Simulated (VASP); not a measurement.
## WC (Qusongite): pressure against volume, fitted and tested on a withheld row

System: WC (Qusongite), 1 W and 1 C in the cell, space group P-6m2. From the study “WC (Qusongite) with PBEsol: from relaxation to properties”.

Method: PBEsol; plane waves and PAW (W, C) (VASP 6.6.1). Settings shared by all rows: PAW datasets (W, C), PAW release PBE 64, 9×9×8 k-mesh, ENCUT 520 eV, ISMEAR 0, SIGMA 0.05 eV. Spin-orbit coupling is left out, and with elements this heavy it would split and shift bands near the Fermi level. The k-sampling is coarse for a metal, so the Fermi level, pressures and the shape of the cell carry errors. Modes at Γ alone can't show that the crystal is stable at other wave vectors. No search among competing phases was made, and a listed structure need not be the one stable at ambient conditions. All values are for a static lattice at zero temperature.

Each row is one run; the cell is scaled evenly and the fractional positions agree within 0.0002.

Results; the value marked ? is withheld:

```csv
volume (Å³/atom),pressure (GPa)
9.6619,30.14
9.8674,19.00
10.073,9.01
10.279,0.05
10.484,?
10.69,-15.30
10.895,-21.83
```

Fit the rows given and predict the pressure at volume = 10.484 Å³/atom.

**Law.** The bulk modulus is B = −dP/d ln V, and it changes with volume, so the pressure is fitted as a parabola in u = ln(V/10.279). In symbols, P = c0 + c1 u + c2 u², with pressure in GPa.

**Fit.** Least squares on 6 rows gives c0 = 0.0040322, c1 = -428.392 and c2 = 929.336.

```csv
volume (Å³/atom),u,computed,fit,computed − fit
9.6619,-0.061913,30.14,30.089,0.051
9.8674,-0.040867,19.00,19.063,-0.063
10.073,-0.020244,9.01,9.057,-0.047
10.279,0,0.05,0.004,0.046
10.69,0.039206,-15.30,-15.363,0.063
10.895,0.058201,-21.83,-21.781,-0.049
```

At V = 10.279, where u = 0, the slope gives B = −dP/d ln V = 428 GPa. The fit crosses zero pressure at u = 9.4e-6, V = 10.28 Å³/atom.

Shape and fractional positions are held, so this modulus can lie above that of a cell free to relax.

**Prediction.** At volume = 10.484 Å³/atom, u = 0.019747, so the law predicts -8.093 GPa. The computed value is -8.03 GPa, 0.063 above the prediction (0.8 % of it). The row lies between fitted rows, so this is an interpolation. The miss is about equal to the rms residual of the fit, 0.054.

Measured cost of this study's runs, whether or not they are used above (VASP, SCF, PBEsol, WC, 2 atoms, k-mesh 9×9×8, cutoff 520 eV): 5 runs, 5.4 to 7.2 s each, on 2 MPI ranks of Intel Xeon Platinum 8488C (Sapphire Rapids), shared host.

[Lines on the potential files, build, host, timing and source positions are cut from VASP's logs without a mark.]

[Logs are printed without paths, hosts, clocks, repeated set-up lines and the standing remarks that a program may print on its own settings, such as how far it seeks lower states.]

[Hosts, paths, dates, database ids (printed as entryN), source tags and the programs' standing remarks are cut or masked in the printed files.]

[A measured line is paired with the nearest computed mode of its activity, which favours agreement.]

[In band tables of VASP the shares of atoms and orbitals are scaled to a sum of 1 inside the atoms' spheres.]
